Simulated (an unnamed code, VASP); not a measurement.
# Cross-check of GdZn between VASP and the unnamed code, part 2 of 2

Aim: how closely do two programs agree when they are given the same cell, functional and k mesh?  The cell comes out of the VASP series on this material, whose earlier steps may have relaxed, scaled or displaced it; both programs get it as it stands.

VASP 6.6.1 and the unnamed code.

So far: Set-up; the unnamed code: relaxation of cell and atoms, LDA, DFT+U.

**3. VASP: relaxation of cell and atoms, LDA, DFT+U**

Level of this step: LDA, DFT+U (Gd f 6 eV), spin-polarised from a ferromagnetic start (one magnetic atom a cell); plane waves and PAW (Gd, Zn) (VASP).

The same cell, functional (in two slightly different forms), mesh and smearing now go to VASP, with its own data sets and cutoff.

Lines of VASP's logs that name or quote its potential files are left out.

The input, INCAR:

```
SYSTEM = GdZn
PREC = Accurate
ENCUT = 450
EDIFF = 1E-06
NELM = 150
ISMEAR = 1
SIGMA = 0.15
LREAL = .FALSE.
ALGO = Normal
GGA = CA
NBANDS = 27
ISPIN = 2
MAGMOM = 7 0
LDAU = .TRUE.
LDAUTYPE = 2
LDAUL = 3 -1
LDAUU = 6 0
LDAUJ = 0 0
LDAUPRINT = 1
LASPH = .TRUE.
LMAXMIX = 6
AMIX = 0.2
BMIX = 1E-04
AMIX_MAG = 0.8
BMIX_MAG = 1E-04
LORBIT = 11
LWAVE = .FALSE.
LCHARG = .FALSE.
KPAR = 4
IBRION = 2
NSW = 50
ISIF = 3
EDIFFG = -0.006
```

The input, POSCAR:

```
GdZn
1.0
    3.5014447003      0.0000000000      0.0000000000
    0.0000000000      3.5014447003      0.0000000000
    0.0000000000      0.0000000000      3.5014447003
Gd Zn
1 1
Direct
    0.0000000000      0.0000000000      0.0000000000
    0.5000000000      0.5000000000      0.5000000000
```

The input, KPOINTS:

```
Automatic mesh
0
Gamma
12 12 12
0 0 0
```

The projector-augmented-wave data sets are Gd and Zn (PBE family, release 64).

On the command line:

```sh
> mpirun -np 4 vasp_std
```

Numbers of over 12 decimals in the logs are rounded to 6 here.

The log of the run:

```text
[banner, memory and clock lines left out]
running    4 mpi-ranks, on    1 nodes
 distrk:  each k-point on    1 cores,    4 groups
 distr:  one band on    1 cores,    1 groups

 POSCAR found type information on POSCAR GdZn
 POSCAR found :  2 types and       2 ions
|                                                                             |
|               ----> ADVICE to this user running VASP <----                  |
|                                                                             |
|     You enforced a specific xc type in the INCAR file but a different       |
|     [... a line on the potential file left out ...]
|     I HOPE YOU KNOW WHAT YOU ARE DOING!                                     |
|                                                                             |

 LDA part: xc-table for (Slater(with rela. corr.)+CA(PZ))
 , standard interpolation
 POSCAR, INCAR and KPOINTS ok, starting setup
 FFT: planning ... GRIDC
 FFT: planning ... GRID_SOFT
 FFT: planning ... GRID
 WAVECAR not read
 entering main loop
       N       E                     dE             d eps       ncg     rms          rms(c)
DAV:   1     0.171894085696E+03    0.17189E+03   -0.10241E+04 12280   0.493E+03
DAV:   2     0.165684787573E+02   -0.15533E+03   -0.13309E+03 11524   0.390E+02
DAV:   3    -0.604114203067E+01   -0.22610E+02   -0.22052E+02 12670   0.121E+02
DAV:   4    -0.879332018030E+01   -0.27522E+01   -0.27348E+01 17756   0.297E+01
DAV:   5    -0.890296808392E+01   -0.10965E+00   -0.10950E+00 15516   0.739E+00    0.424E+01
DAV:   6    -0.135452673947E+02   -0.46423E+01   -0.36288E+00 12991   0.688E+01    0.293E+01
DAV:   7    -0.138668782317E+02   -0.32161E+00   -0.98672E-01 16256   0.338E+01    0.355E+01
DAV:   8    -0.138749924685E+02   -0.81142E-02   -0.93417E-02 14096   0.195E+00    0.402E+01
DAV:   9    -0.138689240038E+02    0.60685E-02   -0.15298E-02 14293   0.121E+00    0.220E+01
DAV:  10    -0.138658714058E+02    0.30526E-02   -0.14007E-02 14733   0.122E+00    0.840E+00
DAV:  11    -0.138675998415E+02   -0.17284E-02   -0.79985E-03 11659   0.291E+00    0.521E+00
DAV:  12    -0.138670021083E+02    0.59773E-03   -0.37978E-03 15527   0.107E+00    0.372E+00
DAV:  13    -0.138669440162E+02    0.58092E-04   -0.45832E-04 14869   0.125E-01    0.227E+00
DAV:  14    -0.138669239370E+02    0.20079E-04   -0.13101E-04 14062   0.322E-01    0.241E-01
DAV:  15    -0.138669181523E+02    0.57847E-05   -0.21714E-05 14954   0.798E-02    0.715E-02
DAV:  16    -0.138669174377E+02    0.71462E-06   -0.55132E-06 11958   0.207E-02
   1 F= -.13866917E+02 E0= -.13866885E+02  d E =-.138669E+02  mag=     7.5916
 curvature:   0.00 expect dE= 0.000E+00 dE for cont linesearch  0.000E+00
 trial: gam= 0.00000 g(F)=  0.000E+00 g(S)=  0.502E-03 ort = 0.000E+00 (trialstep = 0.100E+01)
 search vector abs. value=  0.502E-03
 bond charge predicted
       N       E                     dE             d eps       ncg     rms          rms(c)
DAV:   1    -0.138857608344E+02   -0.18843E-01   -0.17770E-01 13170   0.745E+00    0.729E+00
DAV:   2    -0.138734013734E+02    0.12359E-01   -0.26224E-02 13609   0.324E+00    0.267E+00
DAV:   3    -0.138686603353E+02    0.47410E-02   -0.68342E-03 13120   0.246E+00    0.161E+00
DAV:   4    -0.138674873418E+02    0.11730E-02   -0.36875E-03 16190   0.123E+00    0.111E+00
DAV:   5    -0.138674732960E+02    0.14046E-04   -0.21322E-04 15464   0.184E-01    0.678E-01
DAV:   6    -0.138669545812E+02    0.51871E-03   -0.76618E-04 17316   0.307E-01    0.437E-01
DAV:   7    -0.138669360279E+02    0.18553E-04   -0.11447E-04 15738   0.647E-02    0.749E-02
DAV:   8    -0.138669381496E+02   -0.21216E-05   -0.41181E-05 17178   0.857E-02    0.198E-02
DAV:   9    -0.138669355824E+02    0.25672E-05   -0.41240E-06 12682   0.420E-02    0.533E-02
DAV:  10    -0.138669352016E+02    0.38077E-06   -0.87320E-07  6986   0.131E-02
   2 F= -.13866935E+02 E0= -.13866885E+02  d E =-.177640E-04  mag=     7.5887
 trial-energy change:   -0.000018  1 .order   -0.000072   -0.000502    0.000359
 step:   0.4894(harm=  0.5832)  dis= 0.00000  next Energy=   -13.867034 (dE=-0.117E-03)
 bond charge predicted
       N       E                     dE             d eps       ncg     rms          rms(c)
DAV:   1    -0.138718766256E+02   -0.49410E-02   -0.46265E-02 13055   0.388E+00    0.398E+00
DAV:   2    -0.138687146753E+02    0.31620E-02   -0.68054E-03 13795   0.145E+00    0.143E+00
DAV:   3    -0.138674724355E+02    0.12422E-02   -0.17896E-03 13443   0.106E+00    0.894E-01
DAV:   4    -0.138671784595E+02    0.29398E-03   -0.82986E-04 16372   0.539E-01    0.569E-01
DAV:   5    -0.138671591318E+02    0.19328E-04   -0.44533E-05 15191   0.607E-02    0.381E-01
DAV:   6    -0.138670155543E+02    0.14358E-03   -0.25344E-04 17354   0.178E-01    0.210E-01
DAV:   7    -0.138670138921E+02    0.16622E-05   -0.24185E-05 14386   0.253E-02    0.461E-02
DAV:   8    -0.138670145204E+02   -0.62832E-06   -0.83047E-06 13570   0.358E-02
   3 F= -.13867015E+02 E0= -.13866973E+02  d E =-.970827E-04  mag=     7.5902
 curvature:  -0.28 expect dE=-0.321E-07 dE for cont linesearch -0.321E-07
 trial: gam=-0.01496 g(F)=  0.272E-65 g(S)=  0.116E-06 ort = 0.763E-05 (trialstep = 0.898E+00)
 search vector abs. value=  0.127E-09
 reached required accuracy - stopping structural energy minimisation
```

OUTCAR, selected parts (step 3):

```text
ion  position               nearest neighbor table
   1  0.000  0.000  0.000-   2 3.03   2 3.03   2 3.03   2 3.03   2 3.03   2 3.03   2 3.03   2 3.03

  LATTYP: Found a simple cubic cell.
 ALAT       =     3.5014447003

 Subroutine GETGRP returns: Found 48 space group operations
 (whereof 48 operations were pure point group operations)

The static configuration has the point symmetry O_h .

 Found     84 irreducible k-points:

   k-points           NKPTS =     84   k-points in BZ     NKDIM =     84   number of bands    NBANDS=     27

   dimension x,y,z NGX =    24 NGY =   24 NGZ =   24
   dimension x,y,z NGXF=    48 NGYF=   48 NGZF=   48

   ENCUT  =  450.0 eV  33.07 Ry    5.75 a.u.   6.06  6.06  6.06*2*pi/ulx,y,z

   NELECT =      30.0000    total number of electrons

 k-points in reciprocal lattice and weights: Automatic mesh
   0.00000000  0.00000000  0.00000000       0.001
   0.08333333  0.00000000  0.00000000       0.003
   0.16666667  0.00000000  0.00000000       0.003
   0.25000000  0.00000000  0.00000000       0.003
   0.33333333  0.00000000  0.00000000       0.003
   0.41666667  0.00000000  0.00000000       0.003
   0.50000000  0.00000000  0.00000000       0.002
   0.08333333  0.08333333  0.00000000       0.007
   0.16666667  0.08333333  0.00000000       0.014
[...]
o =  0.9904  v =  0.6124 -0.0000 -0.7906  0.0000  0.0000 -0.0000  0.0000  0.0000  0.0000  0.0000  0.0000  0.0000  0.0000  0.0000      0.0000  0.0000  0.0000  0.0000  0.0000  0.0000  0.0000  0.0000  0.0000  0.0000  0.0000  0.0000  0.0000  0.0000
  o =  0.9904  v =  0.0000 -0.0000 -0.0000  0.0000 -0.1043  0.9913 -0.0808  0.0000  0.0000  0.0000  0.0000  0.0000  0.0000  0.0000      0.0000  0.0000  0.0000  0.0000  0.0000  0.0000  0.0000  0.0000  0.0000  0.0000  0.0000  0.0000  0.0000  0.0000

 average (electrostatic) potential at core
       1 -42.3533       2 -35.7042

 E-fermi :   3.1738

 spin component 1
 k-point     1 :       0.0000    0.0000    0.0000
  band No.  band energies     occupation
    ...
     15      -3.9452      1.00000
     16      -3.9452      1.00000
     17      -3.9452      1.00000
     18       2.5734      1.00000
     19       2.5734      1.00000
     20       7.6928      0.00000
     21       7.6928      0.00000
     22       7.6928      0.00000
     23       8.2407      0.00000
     24       8.2407      0.00000
    ...

 k-point     2 :       0.0833    0.0000    0.0000
  band No.  band energies     occupation
    ...
     15      -3.9422      1.00000
     16      -3.9422      1.00000
     17      -3.9362      1.00000
     18       2.5983      1.00000
     19       2.6011      1.00000
     20       6.9294      0.00000
     21       6.9294      0.00000
     22       7.7026      0.00000
     23       7.8369      0.00000
     24       9.0615      0.00000
    ...

 k-point     3 :       0.1667    0.0000    0.0000
  band No.  band energies     occupation
    ...
     15      -3.9342      1.00000
     16      -3.9129      1.00000
     17      -3.7927      1.00000
     18       2.5646      1.00000
     19       2.6688      1.00001
     20       6.0486     -0.00000
     21       6.0486     -0.00000
     22       7.2056      0.00000
     23       7.7298      0.00000
     24      10.1245      0.00000
    ...

 k-point     4 :       0.2500    0.0000    0.0000
  band No.  band energies     occupation
    ...
     15      -3.9232      1.00000
     16      -3.8834      1.00000
     17      -3.2408      1.00000
     18       2.1760      1.00000
     19       2.7715      1.00050
     20       5.3039     -0.00000
     21       5.3039     -0.00000
     22       7.1030      0.00000
     23       7.7677      0.00000
     24      11.2059      0.00000
    ...

 k-point     5 :       0.3333    0.0000    0.0000
  band No.  band energies     occupation
    ...
     15      -3.9121      1.00000
     16      -3.8559      1.00000
     17      -2.5204      1.00000
     18       1.3636      1.00000
     19       2.8828      1.00967
     20       4.7414     -0.00000
     21       4.7414     -0.00000
     22       7.7214      0.00000
     23       7.8065      0.00000
     24      11.8524      0.00000
    ...

 k-point     6 :       0.4167    0.0000    0.0000
  band No.  band energies     occupation
    ...
     15      -3.9038      1.00000
     16      -3.8369      1.00000
     17      -1.6633      1.00000
     18       0.3525      1.00000
     19       2.9706      1.03330
     20       4.3913     -0.00000
     21       4.3913     -0.00000
     22       7.8355      0.00000
     23       8.7202      0.00000
     24      11.3119      0.00000
    ...

  Total       -0.0012650     -0.0012650     -0.0012650     -0.0000000      0.0000000      0.0000000
  in kB       -0.0473535     -0.0473535     -0.0473535     -0.0000000      0.0000000      0.0000000
  external PRESSURE =      -0.0473535 kB  Pullay stress =       0.0000000 kB

  energy-cutoff  :      450.00
  volume of cell :       42.80
      direct lattice vectors                 reciprocal lattice vectors
     3.498001714 -0.000000000  0.000000000     0.285877504  0.000000000 -0.000000000
    -0.000000000  3.498001714  0.000000000     0.000000000  0.285877504  0.000000000
     0.000000000 -0.000000000  3.498001714    -0.000000000 -0.000000000  0.285877504

 POSITION                                       TOTAL-FORCE (eV/Angst)
 -----------------------------------------------------------------------------------
      0.00000      0.00000      0.00000        -0.000000      0.000000      0.000000
      1.74900      1.74900      1.74900         0.000000     -0.000000      0.000000
 -----------------------------------------------------------------------------------
    total drift:                                0.000000      0.000000     -0.000000

  FREE ENERGIE OF THE ION-ELECTRON SYSTEM (eV)
  ---------------------------------------------------
  free  energy   TOTEN  =       -13.8670145204 eV

  energy  without entropy=      -13.8668913374  energy(sigma->0) =      -13.86697346

 reached required accuracy - stopping structural energy minimisation

 total charge
# of ion       s       p       d       f       tot
--------------------------------------------------
    1        2.054   5.558   0.653   6.937  15.202
    2        0.717   0.445   9.696   0.000  10.859
--------------------------------------------------
tot          2.771   6.003  10.349   6.937  26.061

 magnetization (x)
# of ion       s       p       d       f       tot
--------------------------------------------------
    1        0.002  -0.045   0.213   6.905   7.075
    2       -0.020   0.031   0.012   0.000   0.023
--------------------------------------------------
tot         -0.018  -0.014   0.226   6.905   7.099

[... 6 further parts left out ...]
```

The cell holds one magnetic atom, so no antiferromagnetic order fits into it. The PAW data sets were made with PBE, a small mismatch for LDA. The run keeps the 48 symmetry operations of its start, so it cannot find a distortion of lower symmetry.

**4. Differences**

Known differences besides the PAW data sets themselves: U acts on the PAW sphere in VASP and on atomic orbitals in the unnamed code, so only states and trends compare; the two LDA forms differ slightly; both relaxations stop at a tolerance, which leaves soft axes loose, and VASP keeps its plane-wave basis; the cutoff is 420 eV in the unnamed code and 450 eV in VASP; the unnamed code makes its cores anew for this functional, VASP keeps those of its PBE data sets; the unnamed code adds a Pulay correction to the stress that steers its cell, VASP none; site moments are counted in spheres of each program's own size. Total energies have different zeros and are not compared.

Both answers:

| quantity | unnamed code | VASP | difference |
| --- | --- | --- | --- |
| volume (Å³) | 42.68 | 42.80 | -0.28 % |
| edge a after relaxation, in the typed setting (Å) | 3.495 | 3.498 | -0.09 % |
| total moment (μB) | 7.63 | 7.59 | +0.04 |
| moment on Gd1 (μB) | 7.25 | 7.08 | +0.18 |

The walks stopped with 0.00 GPa left in the unnamed code and 0.00 GPa in VASP; each walk ends within a tolerance, so the volume difference is uncertain by about these residues over the bulk modulus, most in soft cells.

**5. What came out**

* difference in moment on Gd1 (relaxation of cell and atoms, LDA, DFT+U): 0.18 μB

What this shows: The difference in moment on Gd1 is 0.18 μB (relaxation of cell and atoms, LDA, DFT+U). How closely two codes agree says nothing of how well the functional describes the real material.

[Lines on the potential files, build, host, timing and source positions are cut from VASP's logs without a mark.]

[Logs are printed without paths, hosts, clocks, repeated set-up lines and the standing remarks that a program may print on its own settings, such as how far it seeks lower states.]

[Hosts, paths, dates, database ids (printed as entryN), source tags and the programs' standing remarks are cut or masked in the printed files.]
